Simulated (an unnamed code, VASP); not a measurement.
## Cross-check of ZrSe2 between VASP and the unnamed code

Aim: how closely do two programs agree when they are given the same cell, functional and k mesh? The cell comes out of the VASP series on this material, whose earlier steps may have relaxed, scaled or displaced it; both programs get it as it stands.

Main program and level: unnamed code; plane waves, with VASP 6.6.1 beside it; band structure at HSE06.

**1. Starting point**

The structure is trigonal, space group P-3m1 (No. 164). The conventional cell has a = 3.798 Å, b = 3.798 Å, c = 6.192 Å, α = 90.00°, β = 90.00°, γ = 120.00°. Zr has 6 Se at 2.70 Å nearest. Se has 3 Zr at 2.70 Å nearest. Farther neighbours and most contacts between anions are not listed.

Coordinates:

```cif
data_structure
_symmetry_space_group_name_H-M 'P 1'
_symmetry_Int_Tables_number 1
_cell_length_a 3.7980
_cell_length_b 3.7980
_cell_length_c 6.1920
_cell_angle_alpha 90.000
_cell_angle_beta 90.000
_cell_angle_gamma 120.000
_cell_volume 77.35
loop_
_atom_site_label
_atom_site_type_symbol
_atom_site_fract_x
_atom_site_fract_y
_atom_site_fract_z
_atom_site_occupancy
Zr1 Zr 0.00000 0.00000 0.00000 1
Se2 Se 0.33333 0.66667 0.25470 1
Se3 Se 0.66667 0.33333 0.74530 1
```

**2. VASP: band structure, HSE06**

Levels along a path test the potential and the projectors away from the mesh points.

Lines of VASP's logs that name or quote its potential files are left out.

Contents of INCAR:

```
SYSTEM = ZrSe2
PREC = Accurate
ENCUT = 400
EDIFF = 1E-06
NELM = 100
ISMEAR = 0
SIGMA = 0.02
LREAL = .FALSE.
ALGO = Normal
LHFCALC = .TRUE.
AEXX = 0.25
GGA = PE
HFSCREEN = 0.2
LASPH = .TRUE.
NBANDS = 18
PRECFOCK = Fast
LORBIT = 11
LWAVE = .FALSE.
LCHARG = .FALSE.
KPAR = 4
ISIF = 2
```

Contents of POSCAR:

```
ZrSe2
1.0
    3.7980000000      0.0000000000      0.0000000000
   -1.8990000000      3.2891640000      0.0000000000
    0.0000000000      0.0000000000      6.1920000000
Zr Se
1 2
Direct
    0.0000000000      0.0000000000      0.0000000000
    0.3333330000      0.6666670000      0.2546983659
    0.6666670000      0.3333330000      0.7453016341
```

Contents of KPOINTS:

```
Automatic mesh
0
Gamma
4 4 4
0 0 0
```

Contents of KPOINTS_OPT:

```
Line mode
8
Line-mode
Reciprocal
  0.00000000   0.00000000   0.00000000 GAMMA
  0.50000000   0.00000000   0.00000000 M

  0.50000000   0.00000000   0.00000000 M
  0.33333333   0.33333333   0.00000000 K

  0.33333333   0.33333333   0.00000000 K
  0.00000000   0.00000000   0.00000000 GAMMA

  0.00000000   0.00000000   0.00000000 GAMMA
  0.00000000   0.00000000   0.50000000 A

  0.00000000   0.00000000   0.50000000 A
  0.50000000   0.00000000   0.50000000 L

  0.50000000   0.00000000   0.50000000 L
  0.33333333   0.33333333   0.50000000 H

  0.33333333   0.33333333   0.50000000 H
  0.00000000   0.00000000   0.50000000 A

  0.50000000   0.00000000   0.50000000 L
  0.50000000   0.00000000   0.00000000 M

  0.33333333   0.33333333   0.00000000 K
  0.33333333   0.33333333   0.50000000 H
```

The projector-augmented-wave data sets are Zr_sv and Se (PBE family, release 64).

Launch:

```console
$ mpirun -np 4 vasp_std
```

Numbers of over 12 decimals in the logs are rounded to 6 here.

What it wrote:

```text
[banner, memory and clock lines left out]
running    4 mpi-ranks, on    1 nodes
 distrk:  each k-point on    1 cores,    4 groups
 distr:  one band on    1 cores,    1 groups

 POSCAR found type information on POSCAR ZrSe
 POSCAR found :  2 types and       3 ions
 LDA part: xc-table for (Slater+PW92), standard interpolation
 found WAVECAR, reading the header
 POSCAR, INCAR and KPOINTS ok, starting setup
 FFT: planning ... GRIDC
 FFT: planning ... GRID_SOFT
 FFT: planning ... GRID
 reading WAVECAR
 the WAVECAR file was read successfully
 initial charge from wavefunction
 entering main loop
       N       E                     dE             d eps       ncg     rms          rms(c)
DAV:   1    -0.233630366966E+02   -0.23363E+02   -0.11962E+00   488   0.620E+00    0.290E+00
DAV:   2    -0.233223247333E+02    0.40712E-01   -0.97941E-02   478   0.235E+00    0.175E+00
DAV:   3    -0.233228797625E+02   -0.55503E-03   -0.40595E-02   548   0.108E+00    0.107E+00
DAV:   4    -0.233226031884E+02    0.27657E-03   -0.29815E-03   606   0.365E-01    0.590E-01
DAV:   5    -0.233220975516E+02    0.50564E-03   -0.18942E-03   516   0.224E-01    0.299E-01
DAV:   6    -0.233221199721E+02   -0.22421E-04   -0.32476E-04   534   0.926E-02    0.150E-01
DAV:   7    -0.233220905119E+02    0.29460E-04   -0.42425E-05   524   0.415E-02    0.841E-02
DAV:   8    -0.233220884533E+02    0.20586E-05   -0.15225E-05   580   0.235E-02    0.443E-02
DAV:   9    -0.233220881216E+02    0.33170E-06   -0.18922E-06   448   0.114E-02
   1 F= -.23322088E+02 E0= -.23322088E+02  d E =-.240353E-16
 Start KPOINTS_OPT (optional k-point list driver)
k-point batch [1-13\72]
       N       E                     dE             ncg
DAV:   1    -0.113337727449E+04   -0.74532E+04      468
DAV:   2    -0.342608384715E+04   -0.22927E+04      612
DAV:   3    -0.362415176412E+04   -0.19807E+03      760
DAV:   4    -0.363025136113E+04   -0.60996E+01      638
DAV:   5    -0.363044212115E+04   -0.19076E+00      724
DAV:   6    -0.363044841467E+04   -0.62935E-02      720
DAV:   7    -0.363044854660E+04   -0.13193E-03      710
DAV:   8    -0.363044854929E+04   -0.26881E-05      534
DAV:   9    -0.363044854938E+04   -0.90259E-07      492
[...]
k-point batch [66-72\72]
       N       E                     dE             ncg
DAV:   1     0.355611001292E+04   -0.61256E+04      260
DAV:   2     0.244415509896E+04   -0.11120E+04      290
DAV:   3     0.235424291488E+04   -0.89912E+02      398
DAV:   4     0.235112398030E+04   -0.31189E+01      342
DAV:   5     0.235103493232E+04   -0.89048E-01      360
DAV:   6     0.235103254286E+04   -0.23895E-02      350
DAV:   7     0.235103249032E+04   -0.52545E-04      382
DAV:   8     0.235103248913E+04   -0.11843E-05      278
DAV:   9     0.235103248909E+04   -0.41425E-07      244
```

OUTCAR, selected parts (step 2):

```text
ion  position               nearest neighbor table
   1  0.000  0.000  0.000-   2 2.70   3 2.70   2 2.70   3 2.70   3 2.70   2 2.70
   2  0.333  0.667  0.255-   1 2.70   1 2.70   1 2.70
   3  0.667  0.333  0.745-   1 2.70   1 2.70   1 2.70

  LATTYP: Found a hexagonal cell.
 ALAT       =     3.7980000000
 C/A-ratio  =     1.6303317536

 Subroutine GETGRP returns: Found 12 space group operations
 (whereof 12 operations were pure point group operations)

The static configuration has the point symmetry D_3d.

 Found     13 irreducible k-points:

   k-points           NKPTS =     13   k-points in BZ     NKDIM =     64   number of bands    NBANDS=     18

   dimension x,y,z NGX =    28 NGY =   28 NGZ =   40
   dimension x,y,z NGXF=    56 NGYF=   56 NGZF=   80

   ENCUT  =  400.0 eV  29.40 Ry    5.42 a.u.   6.19  6.19 10.10*2*pi/ulx,y,z

   NELECT =      24.0000    total number of electrons

 k-points in reciprocal lattice and weights: Automatic mesh
   0.00000000  0.00000000  0.00000000       0.016
   0.25000000  0.00000000  0.00000000       0.094
   0.50000000  0.00000000  0.00000000       0.047
   0.25000000  0.25000000  0.00000000       0.094
   0.00000000  0.00000000  0.25000000       0.031
   0.25000000  0.00000000  0.25000000       0.094
   0.00000000  0.25000000  0.25000000       0.094
   0.50000000  0.00000000  0.25000000       0.094
   0.25000000  0.25000000  0.25000000       0.188
   0.00000000  0.00000000  0.50000000       0.016
   0.25000000  0.00000000  0.50000000       0.094
   0.50000000  0.00000000  0.50000000       0.047
   0.25000000  0.25000000  0.50000000       0.094

  exchange ACFDT corr.  =         0.00000000  see jH, gK, PRB 81, 115126

 average (electrostatic) potential at core
       1 -75.7472       2 -49.5694       3 -49.5694

 E-fermi :   3.9553

 k-point     1 :       0.0000    0.0000    0.0000
  band No.  band energies     occupation
    ...
      8       0.8550      2.00000
      9       0.8551      2.00000
     10       3.7640      2.00000
     11       3.7640      2.00000
     12       3.8464      2.00000
     13       5.6313      0.00000
     14       5.6313      0.00000
     15       6.1323      0.00000
     16       8.8363      0.00000
     17       8.8363      0.00000
    ...

 k-point     2 :       0.2500    0.0000    0.0000
  band No.  band energies     occupation
    ...
      8       0.3013      2.00000
      9       0.8498      2.00000
     10       1.0800      2.00000
     11       2.6388      2.00000
     12       3.0882      2.00000
     13       5.3600      0.00000
     14       6.7647      0.00000
     15       6.9381      0.00000
     16       8.8419      0.00000
     17       9.0168      0.00000
    ...

 k-point     3 :       0.5000    0.0000    0.0000
  band No.  band energies     occupation
    ...
      8       0.5166      2.00000
      9       0.8938      2.00000
     10       1.0680      2.00000
     11       1.3946      2.00000
     12       2.2823      2.00000
     13       4.9897      0.00000
     14       7.2700      0.00000
     15       7.6615      0.00000
     16       9.4637      0.00000
     17       9.7126      0.00000
    ...

  Total       -0.1347151     -0.1347151     -0.2377631     -0.0000000     -0.0000000      0.0000000
  in kB       -2.7903300     -2.7903292     -4.9247425     -0.0000000     -0.0000000      0.0000000
  external PRESSURE =      -3.5018005 kB  Pullay stress =       0.0000000 kB

  energy-cutoff  :      400.00
  volume of cell :       77.35
      direct lattice vectors                 reciprocal lattice vectors
     3.798000000  0.000000000  0.000000000     0.263296472  0.152014311  0.000000000
    -1.899000000  3.289164000  0.000000000     0.000000000  0.304028622  0.000000000
     0.000000000  0.000000000  6.192000000     0.000000000  0.000000000  0.161498708

 POSITION                                       TOTAL-FORCE (eV/Angst)
 -----------------------------------------------------------------------------------
      0.00000      0.00000      0.00000        -0.000000      0.000000      0.000000
     -0.00000      2.19278      1.57709        -0.000000      0.000000     -0.306385
      1.89900      1.09639      4.61491         0.000000      0.000000      0.306385
 -----------------------------------------------------------------------------------
    total drift:                               -0.000000      0.000001      0.000000

  FREE ENERGIE OF THE ION-ELECTRON SYSTEM (eV)
  ---------------------------------------------------
  free  energy   TOTEN  =       -23.3220881216 eV

  energy  without entropy=      -23.3220881216  energy(sigma->0) =      -23.32208812

 total charge
# of ion       s       p       d       tot
------------------------------------------
    1        2.164   6.017   1.329   9.510
    2        1.472   2.459   0.027   3.959
    3        1.472   2.459   0.027   3.959
--------------------------------------------------
tot          5.109  10.936   1.383  17.427

[... 3 further parts left out ...]
```

The run ends at a pressure of -0.35 GPa, with forces up to 0.31 eV/Å.

(Part 1 of 2 ends here.)

[Lines on the potential files, build, host, timing and source positions are cut from VASP's logs without a mark.]

[Logs are printed without paths, hosts, clocks, repeated set-up lines and the standing remarks that a program may print on its own settings, such as how far it seeks lower states.]

[Hosts, paths, dates, database ids (printed as entryN), source tags and the programs' standing remarks are cut or masked in the printed files.]
